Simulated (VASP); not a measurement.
# ScZn3 (Fm-3m) in VASP: further runs

Runs on ScZn3. Level: PBEsol. Tasks: single point.

Everything below comes from runs of VASP 6.6.1. Logs are shortened: lines on timing, memory, paths and dates and some standing lists are left out, and cuts for length are marked.

### 1 The cell of the first run

Symmetry: Fm-3m, No. 225, cubic system. The conventional cell has a = 6.095 Å, b = 6.095 Å, c = 6.095 Å, α = 90.00°, β = 90.00°, γ = 90.00°. Within 3.5 Å of Sc (site symmetry m-3m) lie 14 Zn at 2.64 to 3.05 Å. Zn (site symmetry -43m) has 4 Sc at 2.64 Å and 10 Zn at 2.64 to 3.05 Å within 3.5 Å. Zn (site symmetry m-3m) has 8 Zn at 2.64 Å and 6 Sc at 3.05 Å within 3.5 Å.

### 2 Single point, PBEsol

File INCAR:

```
ALGO     = Normal         # electronic algorithm
EDIFF    = 1E-6           # SCF threshold, eV
ENCUT    = 500            # plane-wave cutoff, eV
GGA      = PS             # functional
GGA_COMPAT= F            
ISIF     = 2              # what is computed and relaxed
ISMEAR   = -1             # smearing method
LASPH    = T              # aspherical terms in the spheres
LCHARG   = F              # write CHGCAR
LREAL    = F              # projectors in reciprocal space
LWAVE    = F              # write WAVECAR
NBANDS   = 32             # bands
NELM     = 120            # most SCF steps
PREC     = Accurate       # precision mode
SIGMA    = 0.1            # smearing width, eV
```

File KPOINTS:

```
k-points
0
Gamma
  6 6 6
```

File POSCAR:

```
ScZn3
1.0
    0.0000000000      3.0474591077      3.0474591077
    3.0474591077      0.0000000000      3.0474591077
    3.0474591077      3.0474591077      0.0000000000
Sc Zn
1 3
Direct
    0.0000000000      0.0000000000      0.0000000000
    0.2500000000      0.2500000000      0.2500000000
    0.7500000000      0.7500000000      0.7500000000
    0.5000000000      0.5000000000      0.5000000000
```

Potentials or basis: VASP PAW PBE potentials, release 64 (Sc_sv, Zn).

Started as:

```bash
cat potpaw_PBE.64/Sc_sv/POTCAR potpaw_PBE.64/Zn/POTCAR > POTCAR
mpirun -np 1 vasp_std > vasp.out
```

OUTCAR:

```text
EDIFF = 1E-6
   ENCUT = 500
   GGA = PS
   ISIF = 2
   ISMEAR = -1
   LASPH = T
   LREAL = F
   NELM = 120
   PREC = Accurate

 ion  position               nearest neighbor table
   1  0.000  0.000  0.000-   3 2.64   3 2.64   3 2.64   2 2.64   3 2.64   2 2.64   2 2.64   2 2.64
                             4 3.05   4 3.05   4 3.05   4 3.05   4 3.05   4 3.05
   2  0.250  0.250  0.250-   1 2.64   1 2.64   1 2.64   1 2.64   4 2.64   4 2.64   4 2.64   4 2.64
                             3 3.05   3 3.05   3 3.05   3 3.05   3 3.05   3 3.05
   3  0.750  0.750  0.750-   4 2.64   4 2.64   4 2.64   1 2.64   4 2.64   1 2.64   1 2.64   1 2.64
                             2 3.05   2 3.05   2 3.05   2 3.05   2 3.05   2 3.05
   4  0.500  0.500  0.500-   2 2.64   2 2.64   2 2.64   2 2.64   3 2.64   3 2.64   3 2.64   3 2.64
                             1 3.05   1 3.05   1 3.05   1 3.05   1 3.05   1 3.05

  LATTYP: Found a face centered cubic cell.
 ALAT       =     6.0949182154

  Lattice vectors:

 A1 = (   0.0000000000,   3.0474591077,   3.0474591077)
 A2 = (   3.0474591077,   0.0000000000,   3.0474591077)
 A3 = (   3.0474591077,   3.0474591077,   0.0000000000)

Analysis of symmetry for initial positions (statically):
=====================================================================
 Subroutine PRICEL returns:
 Original cell was already a primitive cell.

 Routine SETGRP: Setting up the symmetry group for a
 face centered cubic supercell.

 Subroutine GETGRP returns: Found 48 space group operations
 (whereof 48 operations were pure point group operations)
 out of a pool of 48 trial point group operations.

The static configuration has the point symmetry O_h .

Analysis of symmetry for dynamics (positions and initial velocities):
=====================================================================
 Subroutine PRICEL returns:
 Original cell was already a primitive cell.

 Routine SETGRP: Setting up the symmetry group for a
 face centered cubic supercell.

 Subroutine GETGRP returns: Found 48 space group operations
 (whereof 48 operations were pure point group operations)
 out of a pool of 48 trial point group operations.

The dynamic configuration has the point symmetry O_h .

 Subroutine INISYM returns: Found 48 space group operations
 (whereof 48 operations are pure point group operations),
 and found     1 'primitive' translations

----------------------------------------------------------------------------------------

                                     Primitive cell

  volume of cell :      56.6035

  direct lattice vectors                    reciprocal lattice vectors
     0.000000000  3.047459108  3.047459108    -0.164071110  0.164071110  0.164071110
     3.047459108  0.000000000  3.047459108     0.164071110 -0.164071110  0.164071110
     3.047459108  3.047459108  0.000000000     0.164071110  0.164071110 -0.164071110

  length of vectors
     4.309758001  4.309758001  4.309758001     0.284179499  0.284179499  0.284179499

  position of ions in fractional coordinates (direct lattice)
     0.000000000  0.000000000  0.000000000
     0.250000000  0.250000000  0.250000000
     0.750000000  0.750000000  0.750000000
     0.500000000  0.500000000  0.500000000

  ion indices of the primitive-cell ions
   primitive index   ion index
                 1           1
                 2           2
                 3           3
                 4           4

----------------------------------------------------------------------------------------

 KPOINTS: k-points

Automatic generation of k-mesh.
 Grid dimensions read from file:
 generate k-points for:    6    6    6

 Generating k-lattice:

  Cartesian coordinates                     Fractional coordinates (reciprocal lattice)
    -0.027345185  0.027345185  0.027345185     0.166666667  0.000000000  0.000000000
     0.027345185 -0.027345185  0.027345185     0.000000000  0.166666667  0.000000000
     0.027345185  0.027345185 -0.027345185     0.000000000  0.000000000  0.166666667

  Length of vectors
     0.047363250  0.047363250  0.047363250

  Shift w.r.t. Gamma in fractional coordinates (k-lattice)
     0.000000000  0.000000000  0.000000000

 Subroutine IBZKPT returns following result:
 ===========================================

 Found     16 irreducible k-points:

 Following reciprocal coordinates:
            Coordinates               Weight
  0.000000  0.000000  0.000000      1.000000
  0.166667  0.000000  0.000000      8.000000
  0.333333  0.000000  0.000000      8.000000
  0.500000  0.000000  0.000000      4.000000
  0.166667  0.166667  0.000000      6.000000
  0.333333  0.166667  0.000000     24.000000
[... 8 lines left out ...]
 -0.333333  0.333333  0.166667     24.000000
 -0.333333  0.500000  0.166667     12.000000
   k-points           NKPTS =     16   k-points in BZ     NKDIM =     16   number of bands    NBANDS=     32
   number of dos      NEDOS =    301   number of ions     NIONS =      4
   total plane-waves  NPLWV =  32768
   dimension x,y,z NGX =    32 NGY =   32 NGZ =   32
   dimension x,y,z NGXF=    64 NGYF=   64 NGZF=   64
   ions per type =               1   3
   NGX,Y,Z   is equivalent  to a cutoff of  12.34, 12.34, 12.34 a.u.
   NGXF,Y,Z  is equivalent  to a cutoff of  24.69, 24.69, 24.69 a.u.
 SYSTEM =  unknown system
   PREC   = accura    normal or accurate (medium, high low for compatibility)
   ISTART =      0    job   : 0-new  1-cont  2-samecut
   ICHARG =      2    charge: 1-file 2-atom 10-const
   ISPIN  =      1    spin polarized calculation?
   LNONCOLLINEAR =      F non collinear calculations
   LSORBIT =      F    spin-orbit coupling
   LASPH  =      T    aspherical Exc in radial PAW
   ENCUT  =  500.0 eV  36.75 Ry    6.06 a.u.   7.86  7.86  7.86*2*pi/ulx,y,z
   NELM   =    120;   NELMIN=  2; NELMDL= -5     # of ELM steps
   EDIFF  = 0.1E-05   stopping-criterion for ELM
   LREAL  =      F    real-space projection
   EDIFFG = 0.1E-04   stopping-criterion for IOM
   NSW    =      0    number of steps for IOM
   IBRION =     -1    ionic relax: 0-MD 1-quasi-New 2-CG
   NFREE  =      0    steps in history (QN), initial steepest desc. (CG)
   ISIF   =      2    stress and relaxation
   ISYM   =      2    0-nonsym 1-usesym 2-fastsym
   POTIM  = 0.5000    time-step for ionic-motion
   TEBEG  =    0.0;   TEEND  =   0.0 temperature during run
   PSTRESS=    0.0 pullay stress
   NELECT =      47.0000    total number of electrons
   NUPDOWN=      -1.0000    fix difference up-down
   EMIN   =  10.00;   EMAX   =-10.00  energy-range for DOS
   EFERMI =   0.00;   METHOD = LEGACY
   ISMEAR =    -1;   SIGMA  =   0.10  broadening in eV -4-tet -1-fermi 0-gaus
   EFERMI_NEDOS =   21; number of points for ismear=-14 and -15
   IALGO  =     38    algorithm
   IMIX   =      4    mixing-type and parameters
     AMIX     =   0.40;   BMIX     =  1.00
     AMIX_MAG =   1.60;   BMIX_MAG =  1.00
  volume/ion in A,a.u.               =      14.15        95.49
  Fermi-wavevector in a.u.,A,eV,Ry     =   1.538720  2.907759 32.213955  2.367659
  Thomas-Fermi vector in A             =   2.645049
   LORBIT       =      0    0 simple, 1 ext, 2 COOP (PROOUT), +10 PAW based schemes
   GGA     = PS    functional components
   LHFCALC =     F    Hartree Fock is set to
   AEXX    =    0.0000 exact exchange contribution
   IVDW    =     0    specifies the selected vdW correction
   LEPSILON=     F    determine dielectric tensor
   LRPA    =     F    only Hartree local field effects (RPA)
 non-spin polarized calculation
  energy-cutoff  :      500.00
  volume of cell :       56.60
 maximum number of plane-waves:      1459
   NGX = 15   NGY = 15   NGZ = 15

 number of electron      47.0000049 magnetization

 Free energy of the ion-electron system (eV)
  ---------------------------------------------------
  ext. energy  EPLUGINS =         0.00000000
  ---------------------------------------------------
  free energy    TOTEN  =       -12.47487310 eV

  energy without entropy =      -12.43187788  energy(sigma->0) =      -12.45337549

 E-fermi :   4.5479     XC(G=0): -12.2235

 val. band max:        4.4790196535   @ k =  -0.1667   0.1667   0.0000
 cond. band min:       4.8018259073   @ k =   0.5000   0.1667   0.0000
 fundamental gap:      0.3228062539
 Fermi energy:         4.5479155136

 k-point     1 :       0.0000    0.0000    0.0000
  band No.  band energies     occupation
      1     -44.4366      2.00000
      2     -23.2592      2.00000
      3     -23.2592      2.00000
      4     -23.2592      2.00000
      5      -5.5578      2.00000
      6      -3.8087      2.00000
[... 24 lines left out ...]
     31      11.5633      0.00000
     32      11.5633      0.00000

 k-point     2 :       0.1667    0.0000    0.0000
  band No.  band energies     occupation
      1     -44.4360      2.00000
      2     -23.2682      2.00000
      3     -23.2603      2.00000
      4     -23.2603      2.00000
      5      -5.1926      2.00000
      6      -3.7351      2.00000
[... 24 lines left out ...]
     31      10.3020      0.00000
     32      10.3020      0.00000

 k-point     3 :       0.3333    0.0000    0.0000
  band No.  band energies     occupation
      1     -44.4350      2.00000
      2     -23.2861      2.00000
      3     -23.2627      2.00000
      4     -23.2627      2.00000
      5      -4.2460      2.00000
      6      -3.5644      2.00000
[... 24 lines left out ...]
     31      10.1122      0.00000
     32      10.6600      0.00000

 k-point     4 :       0.5000    0.0000    0.0000
  band No.  band energies     occupation
      1     -44.4345      2.00000
      2     -23.2950      2.00000
      3     -23.2638      2.00000
      4     -23.2638      2.00000
      5      -3.6592      2.00000
      6      -3.4895      2.00000
[... 24 lines left out ...]
     31      10.5282      0.00000
     32      11.9640      0.00000

 k-point     5 :       0.1667    0.1667    0.0000
  band No.  band energies     occupation
      1     -44.4359      2.00000
      2     -23.2686      2.00000
      3     -23.2620      2.00000
      4     -23.2620      2.00000
      5      -5.0725      2.00000
      6      -3.7300      2.00000
[... 304 lines left out ...]
     31      15.4717      0.00000
     32      15.4718      0.00000

 k-point    14 :       0.5000    0.3333    0.1667
  band No.  band energies     occupation
      1     -44.4343      2.00000
      2     -23.2860      2.00000
      3     -23.2726      2.00000
      4     -23.2664      2.00000
      5      -3.8363      2.00000
      6      -3.6558      2.00000
[... 24 lines left out ...]
     31      11.2436      0.00000
     32      12.4979      0.00000

 k-point    15 :      -0.3333    0.3333    0.1667
  band No.  band energies     occupation
      1     -44.4340      2.00000
      2     -23.2864      2.00000
      3     -23.2775      2.00000
      4     -23.2681      2.00000
      5      -3.7185      2.00000
      6      -3.6617      2.00000
[... 24 lines left out ...]
     31      12.2078      0.00000
     32      12.8744      0.00000

 k-point    16 :      -0.3333    0.5000    0.1667
  band No.  band energies     occupation
      1     -44.4338      2.00000
      2     -23.2880      2.00000
      3     -23.2761      2.00000
      4     -23.2708      2.00000
      5      -3.7767      2.00000
      6      -3.7613      2.00000
[... 24 lines left out ...]
     31      12.1137      0.00000
     32      13.4580      0.00000

------------------------ aborting loop because EDIFF is reached ----------------------------------------

  FORCE on cell =-STRESS in cart. coord.  units (eV):
  Direction    XX          YY          ZZ          XY          YZ          ZX
  --------------------------------------------------------------------------------------
  -------------------------------------------------------------------------------------
  Total        3.2297823      3.2297823      3.2297823      0.0000000      0.0000000      0.0000000
  in kB       91.4197801     91.4197801     91.4197801      0.0000000      0.0000000      0.0000000
  external PRESSURE =      91.4197801 kB  Pullay stress =       0.0000000 kB

 VOLUME and BASIS-vectors are now :
 -----------------------------------------------------------------------------
  energy-cutoff  :      500.00
  volume of cell :       56.60
      direct lattice vectors                 reciprocal lattice vectors
     0.000000000  3.047459108  3.047459108    -0.164071110  0.164071110  0.164071110
     3.047459108  0.000000000  3.047459108     0.164071110 -0.164071110  0.164071110
     3.047459108  3.047459108  0.000000000     0.164071110  0.164071110 -0.164071110

 POSITION                                       TOTAL-FORCE (eV/Angst)
 -----------------------------------------------------------------------------------
      0.00000      0.00000      0.00000        -0.000000     -0.000000      0.000000
      1.52373      1.52373      1.52373        -0.000000     -0.000000     -0.000000
      4.57119      4.57119      4.57119         0.000000      0.000000      0.000000
      3.04746      3.04746      3.04746        -0.000000     -0.000000      0.000000
 -----------------------------------------------------------------------------------
    total drift:                                0.000000     -0.000000      0.000000

  FREE ENERGIE OF THE ION-ELECTRON SYSTEM (eV)
  ---------------------------------------------------
  free  energy   TOTEN  =       -12.4748730951 eV

  energy  without entropy=      -12.4318778838  energy(sigma->0) =      -12.45337549
```

Wall time 58 s (1 thread of AMD EPYC 7R13, shared host); peak memory 0.15 GiB.

What came out:

| Quantity | Value |
| --- | --- |
| Free energy | -12.4749 eV |
| Pressure | 9.1 GPa |
| Band gap on the k mesh | zero (an odd number of electrons rules out a gap without spin polarisation) |

Caveat: the cell stands under pressure; the PAW data sets were made with another functional, which shifts forces and pressure a little.

(Part 1 of 2 ends here.)

The gap in the log of VASP goes by the Fermi energy; the results here count the filled bands.